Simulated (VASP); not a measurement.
# ZnAg3 (Pm-3m) in VASP: a series of runs

The runs below take ZnAg3 through single point, relaxation of cell and atoms, with r2SCAN.

All numbers are computed with VASP 6.6.1; they aren't measurements. Logs are shortened: lines on timing, memory, paths and dates and some standing lists are left out, and cuts for length are marked.

### Step 1. The cell of the first run

It takes space group Pm-3m (No. 221, cubic). Conventional cell: a = 4.034 Å, b = 4.034 Å, c = 4.034 Å, α = 90.00°, β = 90.00°, γ = 90.00°. Within 3.8 Å of Zn (site symmetry m-3m) lie 12 Ag at 2.85 Å. Ag (site symmetry 4/mmm) has 4 Zn at 2.85 Å and 8 Ag at 2.85 Å within 3.8 Å.

### Step 2. Single point, r2SCAN

Input file POSCAR:

```
ZnAg3
1.0
    4.0342295739      0.0000000000      0.0000000000
    0.0000000000      4.0342295739      0.0000000000
    0.0000000000      0.0000000000      4.0342295739
Zn Ag
1 3
Direct
    0.0000000000      0.0000000000      0.0000000000
    0.0000000000      0.5000000000      0.5000000000
    0.5000000000      0.0000000000      0.5000000000
    0.5000000000      0.5000000000      0.0000000000
```

Input file INCAR.step1:

```
SYSTEM = ZnAg3
PREC = Accurate
ENCUT = 520
ISMEAR = 1
SIGMA = 0.1
LREAL = .FALSE.
LASPH = .TRUE.
NELM = 80
NBANDS = 30
GGA = PE
ALGO = Normal
EDIFF = 1E-4
LWAVE = .TRUE.
LCHARG = .FALSE.
```

Input file INCAR.step2:

```
SYSTEM = ZnAg3
PREC = Accurate
ENCUT = 520
EDIFF = 1E-6
ISMEAR = 1
SIGMA = 0.1
LREAL = .FALSE.
LASPH = .TRUE.
NELM = 80
ALGO = Normal
ISIF = 2
LWAVE = .FALSE.
LCHARG = .FALSE.
METAGGA = R2SCAN
LMIXTAU = .TRUE.
NBANDS = 30
ISTART = 1
```

Input file KPOINTS:

```
Automatic mesh
0
G
  5 5 5
  0 0 0
```

Potentials or basis: VASP PAW PBE potentials, release 64 (Zn, Ag).

On the command line:

```bash
> cat potpaw_PBE.64/Zn/POTCAR potpaw_PBE.64/Ag/POTCAR > POTCAR
> cp INCAR.step1 INCAR
> mpirun -np 1 vasp_std > vasp.out
> cp INCAR.step2 INCAR
> mpirun -np 1 vasp_std > vasp.out
```

OUTCAR:

```text
SYSTEM = ZnAg3
   PREC = Accurate
   ENCUT = 520
   EDIFF = 1E-6
   ISMEAR = 1
   LREAL = .FALSE.
   LASPH = .TRUE.
   NELM = 80
   ISIF = 2
   METAGGA = R2SCAN
   ISTART = 1

 ion  position               nearest neighbor table
   1  0.000  0.000  0.000-   2 2.85   3 2.85   4 2.85   2 2.85   3 2.85   2 2.85   4 2.85   2 2.85
                             3 2.85   4 2.85   3 2.85   4 2.85
   2  0.000  0.500  0.500-   1 2.85   3 2.85   4 2.85   1 2.85   4 2.85   1 2.85   3 2.85   1 2.85
                             3 2.85   4 2.85   4 2.85   3 2.85
   3  0.500  0.000  0.500-   1 2.85   2 2.85   4 2.85   1 2.85   4 2.85   2 2.85   4 2.85   4 2.85
                             1 2.85   2 2.85   1 2.85   2 2.85
   4  0.500  0.500  0.000-   1 2.85   2 2.85   3 2.85   2 2.85   3 2.85   1 2.85   3 2.85   3 2.85
                             1 2.85   2 2.85   2 2.85   1 2.85

  LATTYP: Found a simple cubic cell.
 ALAT       =     4.0342295739

  Lattice vectors:

 A1 = (   4.0342295739,   0.0000000000,   0.0000000000)
 A2 = (   0.0000000000,   4.0342295739,   0.0000000000)
 A3 = (   0.0000000000,   0.0000000000,   4.0342295739)

Analysis of symmetry for initial positions (statically):
=====================================================================
 Subroutine PRICEL returns:
 Original cell was already a primitive cell.

 Routine SETGRP: Setting up the symmetry group for a
 simple cubic supercell.

 Subroutine GETGRP returns: Found 48 space group operations
 (whereof 48 operations were pure point group operations)
 out of a pool of 48 trial point group operations.

The static configuration has the point symmetry O_h .

Analysis of symmetry for dynamics (positions and initial velocities):
=====================================================================
 Subroutine PRICEL returns:
 Original cell was already a primitive cell.

 Routine SETGRP: Setting up the symmetry group for a
 simple cubic supercell.

 Subroutine GETGRP returns: Found 48 space group operations
 (whereof 48 operations were pure point group operations)
 out of a pool of 48 trial point group operations.

The dynamic configuration has the point symmetry O_h .

 Subroutine INISYM returns: Found 48 space group operations
[... 81 lines left out ...]
   LNONCOLLINEAR =      F non collinear calculations
   LSORBIT =      F    spin-orbit coupling
   LASPH  =      T    aspherical Exc in radial PAW
   ENCUT  =  520.0 eV  38.22 Ry    6.18 a.u.   7.50  7.50  7.50*2*pi/ulx,y,z
   NELM   =     80;   NELMIN=  2; NELMDL=  0     # of ELM steps
   EDIFF  = 0.1E-05   stopping-criterion for ELM
   LREAL  =      F    real-space projection
   EDIFFG = 0.1E-04   stopping-criterion for IOM
   NSW    =      0    number of steps for IOM
   IBRION =     -1    ionic relax: 0-MD 1-quasi-New 2-CG
   NFREE  =      0    steps in history (QN), initial steepest desc. (CG)
   ISIF   =      2    stress and relaxation
   ISYM   =      2    0-nonsym 1-usesym 2-fastsym
   POTIM  = 0.5000    time-step for ionic-motion
   TEBEG  =    0.0;   TEEND  =   0.0 temperature during run
   PSTRESS=    0.0 pullay stress
   NELECT =      45.0000    total number of electrons
   NUPDOWN=      -1.0000    fix difference up-down
   EMIN   =  10.00;   EMAX   =-10.00  energy-range for DOS
   EFERMI =   0.00;   METHOD = LEGACY
   ISMEAR =     1;   SIGMA  =   0.10  broadening in eV -4-tet -1-fermi 0-gaus
   EFERMI_NEDOS =   21; number of points for ismear=-14 and -15
   IALGO  =     38    algorithm
   IMIX   =      4    mixing-type and parameters
     AMIX     =   0.40;   BMIX     =  1.00
     AMIX_MAG =   1.60;   BMIX_MAG =  1.00
  volume/ion in A,a.u.               =      16.41       110.77
  Fermi-wavevector in a.u.,A,eV,Ry     =   1.443395  2.727620 28.346212  2.083388
  Thomas-Fermi vector in A             =   2.561807
   LORBIT       =      0    0 simple, 1 ext, 2 COOP (PROOUT), +10 PAW based schemes
   METAGGA = R2SCAN    functional components
   LHFCALC =     F    Hartree Fock is set to
   AEXX    =    0.0000 exact exchange contribution
   IVDW    =     0    specifies the selected vdW correction
   LEPSILON=     F    determine dielectric tensor
   LRPA    =     F    only Hartree local field effects (RPA)
 non-spin polarized calculation
 Methfessel and Paxton  Order N= 1 SIGMA  =   0.10
  energy-cutoff  :      520.00
  volume of cell :       65.66
 maximum number of plane-waves:      1791
 NGX is ok and might be reduce to    30
   NGX = 15   NGY = 15   NGZ = 15

 number of electron      44.9999992 magnetization

 Free energy of the ion-electron system (eV)
  ---------------------------------------------------
  ext. energy  EPLUGINS =         0.00000000
  ---------------------------------------------------
  free energy    TOTEN  =       -73.10000481 eV

  energy without entropy =      -73.10033890  energy(sigma->0) =      -73.10011618

 E-fermi :   7.2836     XC(G=0): -13.0120

 val. band max:        7.2186752890   @ k =   0.2000   0.2000   0.2000
 cond. band min:       7.7560069210   @ k =   0.2000   0.2000   0.2000
 fundamental gap:      0.5373316320
 Fermi energy:         7.2836310246

 k-point     1 :       0.0000    0.0000    0.0000
  band No.  band energies     occupation
      1      -1.5547      2.00000
      2      -0.5783      2.00000
      3      -0.5783      2.00000
      4      -0.4751      2.00000
      5      -0.4751      2.00000
      6      -0.4751      2.00000
[... 319 lines left out ...]
     29      21.8376      0.00000
     30      22.0181      0.00000

------------------------ aborting loop because EDIFF is reached ----------------------------------------

  FORCE on cell =-STRESS in cart. coord.  units (eV):
  Direction    XX          YY          ZZ          XY          YZ          ZX
  --------------------------------------------------------------------------------------
  -------------------------------------------------------------------------------------
  Total        0.0808716      0.0808716      0.0808716      0.0000000      0.0000000     -0.0000000
  in kB        1.9734448      1.9734448      1.9734448      0.0000000      0.0000000     -0.0000000
  external PRESSURE =       1.9734448 kB  Pullay stress =       0.0000000 kB

 VOLUME and BASIS-vectors are now :
 -----------------------------------------------------------------------------
  energy-cutoff  :      520.00
  volume of cell :       65.66
      direct lattice vectors                 reciprocal lattice vectors
     4.034229574  0.000000000  0.000000000     0.247878804  0.000000000  0.000000000
     0.000000000  4.034229574  0.000000000     0.000000000  0.247878804  0.000000000
     0.000000000  0.000000000  4.034229574     0.000000000  0.000000000  0.247878804

 POSITION                                       TOTAL-FORCE (eV/Angst)
 -----------------------------------------------------------------------------------
      0.00000      0.00000      0.00000         0.000000      0.000000      0.000000
      0.00000      2.01711      2.01711         0.000000      0.000000      0.000000
      2.01711      0.00000      2.01711         0.000000      0.000000      0.000000
      2.01711      2.01711      0.00000         0.000000      0.000000      0.000000
 -----------------------------------------------------------------------------------
    total drift:                                0.000000      0.000000     -0.000000

  FREE ENERGIE OF THE ION-ELECTRON SYSTEM (eV)
  ---------------------------------------------------
  free  energy   TOTEN  =       -73.1000048140 eV

  energy  without entropy=      -73.1003389013  energy(sigma->0) =      -73.10011618
```

OUTCAR.step1:

```text
SYSTEM = ZnAg3
   PREC = Accurate
   ENCUT = 520
   ISMEAR = 1
   LREAL = .FALSE.
   LASPH = .TRUE.
[... 546 lines left out ...]
      0.00000      2.01711      2.01711         0.000000      0.000000      0.000000
      2.01711      0.00000      2.01711         0.000000      0.000000      0.000000
      2.01711      2.01711      0.00000         0.000000      0.000000      0.000000
 -----------------------------------------------------------------------------------
    total drift:                                0.000000      0.000000     -0.000000

  FREE ENERGIE OF THE ION-ELECTRON SYSTEM (eV)
  ---------------------------------------------------
  free  energy   TOTEN  =        -9.4310650764 eV

  energy  without entropy=       -9.4314115256  energy(sigma->0) =       -9.43118056
```

It took 91 s on 1 thread of Intel Xeon 8259CL, shared host; peak memory 0.18 GiB.

What came out:

| Property | Result |
| --- | --- |
| Free energy | -73.1000 eV |
| Pressure | 0.2 GPa |
| Band gap on the k mesh | zero (an odd number of electrons rules out a gap without spin polarisation) |

Caveat: the PAW data sets were made with another functional, which shifts forces and pressure a little.

### Step 3. Single point, r2SCAN

POSCAR is that of step 2.

Input file INCAR.step1:

```
ALGO     = Normal         # electronic algorithm
EDIFF    = 1E-4           # SCF threshold, eV
ENCUT    = 520            # plane-wave cutoff, eV
GGA      = PE             # functional
ISMEAR   = 1              # smearing method
LASPH    = True           # aspherical terms in the spheres
LCHARG   = False          # write CHGCAR
LREAL    = False          # projectors in reciprocal space
LWAVE    = True           # write WAVECAR
NBANDS   = 30             # bands
NELM     = 100            # most SCF steps
PREC     = Accurate       # precision mode
SIGMA    = 0.1            # smearing width, eV
```

Input file INCAR.step2:

```
ALGO     = Normal         # electronic algorithm
EDIFF    = 1E-6           # SCF threshold, eV
ENCUT    = 520            # plane-wave cutoff, eV
ISIF     = 2              # what is computed and relaxed
ISMEAR   = 1              # smearing method
ISTART   = 1            
LASPH    = True           # aspherical terms in the spheres
LCHARG   = True           # write CHGCAR
LELF     = True           # ELF
LMIXTAU  = True         
LREAL    = False          # projectors in reciprocal space
LVHAR    = True         
LWAVE    = False          # write WAVECAR
METAGGA  = R2SCAN         # meta-GGA
NBANDS   = 30             # bands
NELM     = 100            # most SCF steps
PREC     = Accurate       # precision mode
SIGMA    = 0.1            # smearing width, eV
```

Input file KPOINTS:

```
k-points
0
Gamma
  6 6 6
```

Potentials or basis: VASP PAW PBE potentials, release 64 (Zn, Ag).

On the command line:

```bash
> cat potpaw_PBE.64/Zn/POTCAR potpaw_PBE.64/Ag/POTCAR > POTCAR
> cp INCAR.step1 INCAR
> mpirun -np 1 vasp_std > vasp.out
> cp INCAR.step2 INCAR
> mpirun -np 1 vasp_std > vasp.out
```

OUTCAR:

```text
EDIFF = 1E-6
   ENCUT = 520
   ISIF = 2
   ISMEAR = 1
   ISTART = 1
   LASPH = True
   LREAL = False
   METAGGA = R2SCAN
   NELM = 100
   PREC = Accurate

 ion  position               nearest neighbor table
   1  0.000  0.000  0.000-   2 2.85   3 2.85   4 2.85   2 2.85   3 2.85   2 2.85   4 2.85   2 2.85
                             3 2.85   4 2.85   3 2.85   4 2.85
   2  0.000  0.500  0.500-   1 2.85   3 2.85   4 2.85   1 2.85   4 2.85   1 2.85   3 2.85   1 2.85
                             3 2.85   4 2.85   4 2.85   3 2.85
   3  0.500  0.000  0.500-   1 2.85   2 2.85   4 2.85   1 2.85   4 2.85   2 2.85   4 2.85   4 2.85
                             1 2.85   2 2.85   1 2.85   2 2.85
   4  0.500  0.500  0.000-   1 2.85   2 2.85   3 2.85   2 2.85   3 2.85   1 2.85   3 2.85   3 2.85
                             1 2.85   2 2.85   2 2.85   1 2.85

  LATTYP: Found a simple cubic cell.
 ALAT       =     4.0342295739

  Lattice vectors:

 A1 = (   4.0342295739,   0.0000000000,   0.0000000000)
 A2 = (   0.0000000000,   4.0342295739,   0.0000000000)
 A3 = (   0.0000000000,   0.0000000000,   4.0342295739)

Analysis of symmetry for initial positions (statically):
[... 170 lines left out ...]
  energy without entropy =      -73.00805789  energy(sigma->0) =      -73.00634703

 E-fermi :   7.4997     XC(G=0): -13.0140

 val. band max:        7.3993574908   @ k =   0.1667   0.1667   0.0000
 cond. band min:       7.5685693995   @ k =   0.5000   0.3333   0.0000
 fundamental gap:      0.1692119087
 Fermi energy:         7.4996830752

 k-point     1 :       0.0000    0.0000    0.0000
  band No.  band energies     occupation
      1      -1.5534      2.00000
      2      -0.5684      2.00000
      3      -0.5684      2.00000
      4      -0.4659      2.00000
      5      -0.4659      2.00000
      6      -0.4659      2.00000
[... 649 lines left out ...]
     29      23.3271      0.00000
     30      23.3271      0.00000

------------------------ aborting loop because EDIFF is reached ----------------------------------------

  FORCE on cell =-STRESS in cart. coord.  units (eV):
  Direction    XX          YY          ZZ          XY          YZ          ZX
  --------------------------------------------------------------------------------------
  -------------------------------------------------------------------------------------
  Total        0.0755969      0.0755969      0.0755969      0.0000000     -0.0000000      0.0000000
  in kB        1.8447295      1.8447295      1.8447295      0.0000000     -0.0000000      0.0000000
  external PRESSURE =       1.8447295 kB  Pullay stress =       0.0000000 kB

 VOLUME and BASIS-vectors are now :
 -----------------------------------------------------------------------------
  energy-cutoff  :      520.00
  volume of cell :       65.66
      direct lattice vectors                 reciprocal lattice vectors
     4.034229574  0.000000000  0.000000000     0.247878804  0.000000000  0.000000000
     0.000000000  4.034229574  0.000000000     0.000000000  0.247878804  0.000000000
     0.000000000  0.000000000  4.034229574     0.000000000  0.000000000  0.247878804

 POSITION                                       TOTAL-FORCE (eV/Angst)
 -----------------------------------------------------------------------------------
      0.00000      0.00000      0.00000         0.000000      0.000000      0.000000
      0.00000      2.01711      2.01711         0.000000      0.000000      0.000000
      2.01711      0.00000      2.01711         0.000000      0.000000      0.000000
      2.01711      2.01711      0.00000         0.000000      0.000000      0.000000
 -----------------------------------------------------------------------------------
    total drift:                                0.000000      0.000000     -0.000000

  FREE ENERGIE OF THE ION-ELECTRON SYSTEM (eV)
  ---------------------------------------------------
  free  energy   TOTEN  =       -73.0054915960 eV

  energy  without entropy=      -73.0080578855  energy(sigma->0) =      -73.00634703
```

Wall time 2.7 min (1 thread of Intel Xeon 8259CL, shared host); peak memory 0.19 GiB.

What came out:

```
Free energy            : -73.0055 eV
Pressure               : 0.2 GPa
Band gap on the k mesh : zero (an odd number of electrons rules out a gap without spin polarisation)
```

Levels at points of the mesh, in eV from the Fermi level:
```tsv
k point	band 18	band 19	band 20	band 21	band 22	band 23	band 24	band 25	band 26	band 27
(0.00, 0.00, 0.00)	-3.62	-3.34	-3.34	-3.34	0.68	0.68	0.68	4.58	6.05	6.05
(0.50, 0.00, 0.00)	-4.54	-4.52	-4.42	-4.03	-3.34	4.66	4.66	4.89	5.29	5.29
(0.50, 0.50, 0.00)	-4.85	-4.41	-4.40	-2.42	-2.16	-1.19	-1.19	7.02	7.17	8.28
(0.50, 0.50, 0.50)	-3.57	-3.57	-3.57	-1.52	-1.52	-1.52	-0.63	1.06	2.90	2.90
```

Caveat: the PAW data sets were made with another functional, which shifts forces and pressure a little.

(Continued in part 2 of 2.)
